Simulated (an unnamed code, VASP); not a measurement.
# HfS2: VASP beside the unnamed code, part 3 of 3

One calculation is typed for both programs; each brings its own data sets. How far apart do they land? The cell is taken from a series of runs on this material, whose earlier steps may have relaxed, scaled, displaced or heated it; both programs get it as it stands.

VASP 6.6.1 and the unnamed code.

So far: The structure; the unnamed code: zone-centre phonons, PBE; VASP: zone-centre phonons, PBE.

### 3. VASP: zone-centre phonons, PBE (continued)

Level of this step: PBE; plane waves and PAW (Hf_pv, S) (VASP).

Numbers of over 12 decimals in the logs are rounded to 6 here.

OUTCAR, selected parts (step 3):

```text
ion  position               nearest neighbor table
   1  0.000  0.000  0.000-   2 2.56   3 2.56   3 2.56   2 2.56   2 2.56   3 2.56
   2  0.667  0.333  0.792-   1 2.56   1 2.56   1 2.56
   3  0.333  0.667  0.208-   1 2.56   1 2.56   1 2.56

  LATTYP: Found a hexagonal cell.
 ALAT       =     3.6525515668
 C/A-ratio  =     1.9068605557

 Subroutine GETGRP returns: Found 12 space group operations
 (whereof 12 operations were pure point group operations)

The static configuration has the point symmetry D_3d.

 Found     43 irreducible k-points:

   k-points           NKPTS =     43   k-points in BZ     NKDIM =     43   number of bands    NBANDS=     17

   dimension x,y,z NGX =    28 NGY =   28 NGZ =   54
   dimension x,y,z NGXF=    56 NGYF=   56 NGZF=  108

   ENCUT  =  500.0 eV  36.75 Ry    6.06 a.u.   6.66  6.66 12.70*2*pi/ulx,y,z

   NELECT =      22.0000    total number of electrons

 k-points in reciprocal lattice and weights: Automatic mesh
   0.00000000  0.00000000  0.00000000       0.003
   0.11111111  0.00000000  0.00000000       0.019
   0.22222222 -0.00000000  0.00000000       0.019
   0.33333333  0.00000000  0.00000000       0.019
   0.44444444 -0.00000000  0.00000000       0.019
   0.11111111  0.11111111  0.00000000       0.019
   0.22222222  0.11111111  0.00000000       0.037
   0.33333333  0.11111111  0.00000000       0.037
   0.44444444  0.11111111  0.00000000       0.019
[...]
0.33333333  0.22222222  0.50000000       0.037
   0.33333333  0.33333333  0.50000000       0.006

 average (electrostatic) potential at core
       1 -40.9414       2 -88.7605       3 -88.7605

  Total       -0.2832231     -0.2832231     -0.2279017      0.0000000      0.0000000      0.0000000
  in kB       -5.6389808     -5.6389808     -4.5375296      0.0000000      0.0000000      0.0000000
  external PRESSURE =      -5.2718304 kB  Pullay stress =       0.0000000 kB

  energy-cutoff  :      500.00
  volume of cell :       80.47
      direct lattice vectors                 reciprocal lattice vectors
     3.652551567  0.000000000  0.000000000     0.273781213  0.158067657  0.000000000
    -1.826275783  3.163202445  0.000000000     0.000000000  0.316135315  0.000000000
     0.000000000  0.000000000  6.964906510     0.000000000  0.000000000  0.143576945

 POSITION                                       TOTAL-FORCE (eV/Angst)
 -----------------------------------------------------------------------------------
      0.00000      0.00000      0.00000         0.000000      0.000000      0.000000
      1.82628      1.05440      5.51857        -0.000000      0.000000      0.066994
     -0.00000      2.10880      1.44633         0.000000     -0.000000     -0.066994
 -----------------------------------------------------------------------------------
    total drift:                                0.000000     -0.000000      0.000000

 MACROSCOPIC STATIC DIELECTRIC TENSOR (including local field effects in DFT)
 ------------------------------------------------------
           8.770759     0.000000     0.000000
          -0.000000     8.770759    -0.000000
           0.000000     0.000000     3.120318
 ------------------------------------------------------

 PIEZOELECTRIC TENSOR (including local field effects)  for field in x, y, z        (C/m^2)
          XX          YY          ZZ          XY          YZ          ZX
  --------------------------------------------------------------------------------
  x     0.00000     0.00000     0.00000     0.00000     0.00000     0.00000
  y     0.00000     0.00000     0.00000     0.00000     0.00000     0.00000
  z     0.00000     0.00000     0.00000     0.00000     0.00000     0.00000

 BORN EFFECTIVE CHARGES (including local field effects) (in |e|, cummulative output)
 ---------------------------------------------------------------------------------
 ion    1
    1     6.80440     0.00000     0.00000
    2     0.00000     6.80440     0.00000
    3    -0.00000    -0.00000     1.28053
 ion    2
    1    -3.40220     0.00000     0.00000
    2     0.00000    -3.40220    -0.00000
    3     0.00000     0.00000    -0.64026
 ion    3
    1    -3.40220     0.00000     0.00000
    2     0.00000    -3.40220    -0.00000
    3     0.00000     0.00000    -0.64026

 Eigenvectors and eigenvalues of the dynamical matrix
 ----------------------------------------------------

   1 f  =    9.419760 THz    59.186099 2PiTHz  314.209380 cm-1    38.956981 meV
             X         Y         Z           dx          dy          dz
      0.000000  0.000000  0.000000    -0.000000   -0.000000   -0.000000
      1.826276  1.054401  5.518575    -0.000000   -0.000000   -0.707107
     -0.000000  2.108802  1.446332     0.000000    0.000000    0.707107

   2 f  =    9.065740 THz    56.961727 2PiTHz  302.400549 cm-1    37.492873 meV
             X         Y         Z           dx          dy          dz
      0.000000  0.000000  0.000000    -0.000000   -0.000000    0.514168
      1.826276  1.054401  5.518575    -0.000000   -0.000000   -0.606478
     -0.000000  2.108802  1.446332     0.000000    0.000000   -0.606478

   3 f  =    7.467812 THz    46.921644 2PiTHz  249.099381 cm-1    30.884373 meV
             X         Y         Z           dx          dy          dz
      0.000000  0.000000  0.000000    -0.000000   -0.000000    0.000000
      1.826276  1.054401  5.518575     0.707107    0.000003   -0.000000
     -0.000000  2.108802  1.446332    -0.707107   -0.000003   -0.000000

   4 f  =    7.467812 THz    46.921644 2PiTHz  249.099381 cm-1    30.884373 meV
             X         Y         Z           dx          dy          dz
      0.000000  0.000000  0.000000     0.000000    0.000000   -0.000000
      1.826276  1.054401  5.518575     0.000003   -0.707107    0.000000
     -0.000000  2.108802  1.446332    -0.000003    0.707107    0.000000

   5 f  =    4.154606 THz    26.104160 2PiTHz  138.582744 cm-1    17.182063 meV
             X         Y         Z           dx          dy          dz
      0.000000  0.000000  0.000000    -0.512576   -0.000006   -0.000000
      1.826276  1.054401  5.518575     0.607152    0.000007   -0.000000
     -0.000000  2.108802  1.446332     0.607152    0.000007   -0.000000

   6 f  =    4.154606 THz    26.104160 2PiTHz  138.582744 cm-1    17.182063 meV
             X         Y         Z           dx          dy          dz
      0.000000  0.000000  0.000000    -0.000006    0.512576    0.000000
      1.826276  1.054401  5.518575     0.000007   -0.607152    0.000000
     -0.000000  2.108802  1.446332     0.000007   -0.607152   -0.000000

   7 f/i=    0.000414 THz     0.002604 2PiTHz    0.013826 cm-1     0.001714 meV
             X         Y         Z           dx          dy          dz
      0.000000  0.000000  0.000000     0.000000   -0.000000    0.857689
      1.826276  1.054401  5.518575     0.000000   -0.000000    0.363572
     -0.000000  2.108802  1.446332     0.000000   -0.000000    0.363572

   8 f/i=    0.007520 THz     0.047251 2PiTHz    0.250847 cm-1     0.031101 meV
             X         Y         Z           dx          dy          dz
      0.000000  0.000000  0.000000     0.733920   -0.445677   -0.000000
      1.826276  1.054401  5.518575     0.309799   -0.188127   -0.000000
     -0.000000  2.108802  1.446332     0.309799   -0.188127   -0.000000

   9 f/i=    0.007520 THz     0.047251 2PiTHz    0.250847 cm-1     0.031101 meV
             X         Y         Z           dx          dy          dz
      0.000000  0.000000  0.000000    -0.445677   -0.733920   -0.000000
      1.826276  1.054401  5.518575    -0.188127   -0.309799   -0.000000
     -0.000000  2.108802  1.446332    -0.188127   -0.309799   -0.000000

 MACROSCOPIC STATIC DIELECTRIC TENSOR IONIC CONTRIBUTION
 ------------------------------------------------------
          31.349130     0.000000     0.000000
           0.000000    31.349130     0.000000
           0.000000     0.000000     0.232384
 ------------------------------------------------------

 ELASTIC MODULI CONTR FROM IONIC RELAXATION (kBar)
 Direction    XX          YY          ZZ          XY          YZ          ZX
 --------------------------------------------------------------------------------
 XX        -370.1623   -258.9749   -551.9162     -0.0000    188.8658      0.0000
 YY        -258.9749   -370.1623   -551.9162     -0.0000   -188.8658      0.0000
 ZZ        -551.9162   -551.9162   -968.3468     -0.0000     -0.0000      0.0000
 XY          -0.0000     -0.0000     -0.0000    -55.5937     -0.0000    173.4361
 YZ         188.8658   -188.8658     -0.0000     -0.0000   -641.6249      0.0000
 ZX           0.0000      0.0000      0.0000    173.4361      0.0000   -541.0700
 --------------------------------------------------------------------------------

 PIEZOELECTRIC TENSOR IONIC CONTR  for field in x, y, z        (C/m^2)
          XX          YY          ZZ          XY          YZ          ZX
  --------------------------------------------------------------------------------
  x     0.00000     0.00000     0.00000     0.00000    -0.00000    -0.00000
  y    -0.00000    -0.00000    -0.00000     0.00000     0.00000    -0.00000
  z     0.00000     0.00000     0.00000    -0.00000    -0.00000     0.00000
```

The dielectric response converges more slowly with the mesh than energies do, so tensor and charges may still move on a finer one. Harder data sets than Hf_pv exist (the GW ones), and pressures, volumes and forces can shift noticeably with them.

### 4. Comparison

Known differences besides the potentials themselves: fixed occupations in the unnamed code, narrow Gaussian smearing in VASP; VASP's response is taken on the typed mesh, the unnamed code refines its own for the field response alone; the data sets hold 38 valence electrons in the unnamed code (on its PAW soft_1 files) and 22 in VASP; the cutoff is 420 eV in the unnamed code and 500 eV in VASP. Total energies have different zeros and are not compared.

Both answers:

```tsv
quantity	unnamed code	VASP	difference
ε∞ xx	8.54	8.77	-2.61 %
ε∞ yy	8.54	8.77	-2.61 %
ε∞ zz	3.12	3.12	+0.11 %
Born charge of Hf1 (mean of the diagonal) (e)	4.90	4.96	-0.07
Born charge of S2 (mean of the diagonal) (e)	-2.45	-2.48	+0.03
optical mode 1 to 2 (cm⁻¹)	141.1	138.6	+1.78 %
optical mode 3 to 4 (cm⁻¹)	249.9	249.1	+0.32 %
optical mode 5 (cm⁻¹)	302.0	302.4	-0.14 %
optical mode 6 (cm⁻¹)	314.1	314.2	-0.03 %
```

Modes are paired by rising frequency, not by their patterns, so a pair may set unlike modes beside each other; they are those without the splitting of longitudinal modes.

### 5. Results

| Property | Result |
| --- | --- |
| r.m.s. difference of the optical zone-centre modes, each program's sorted by frequency (zone-centre phonons, PBE) | 1.5 cm⁻¹ |
| difference in ε∞ xx (zone-centre phonons, PBE) | -2.6 % |

**Reading.** The r.m.s. difference of the optical zone-centre modes, each program's sorted by frequency is 1.5 cm⁻¹ (zone-centre phonons, PBE). The data sets hold unlike numbers of valence electrons (38 in the unnamed code and 22 in VASP), so part of the differences may come from the potentials. Among the rows given in per cent, the largest difference of the zone-centre phonons, PBE pair is in ε∞ xx, -2.6 %. Such differences can come from data sets, numerical settings and the points named under the comparisons, not from the functional's error against experiment.

Wall times of the underlying runs (PBE, HfS2, 3 atoms, k-mesh 9×9×4), on shared hosts:

| program | run | cutoff | hardware | wall time |
| --- | --- | --- | --- | --- |
| VASP | DFPT phonons and dielectric response | 500 eV | 2 MPI ranks of Intel Xeon Platinum 8375C at 2.90GHz (Ice Lake) | not given |
| unnamed code | DFPT phonons | 420 eV | 4 threads of AMD EPYC (Zen 3) | 2.3 min |

[Lines on the potential files, build, host, timing and source positions are cut from VASP's logs without a mark.]

[Logs are printed without paths, hosts, clocks, repeated set-up lines and the standing remarks that a program may print on its own settings, such as how far it seeks lower states.]

[Hosts, paths, dates, database ids (printed as entryN), source tags and the programs' standing remarks are cut or masked in the printed files.]

[VASP runs that did not converge can be left out without a line of their own.]
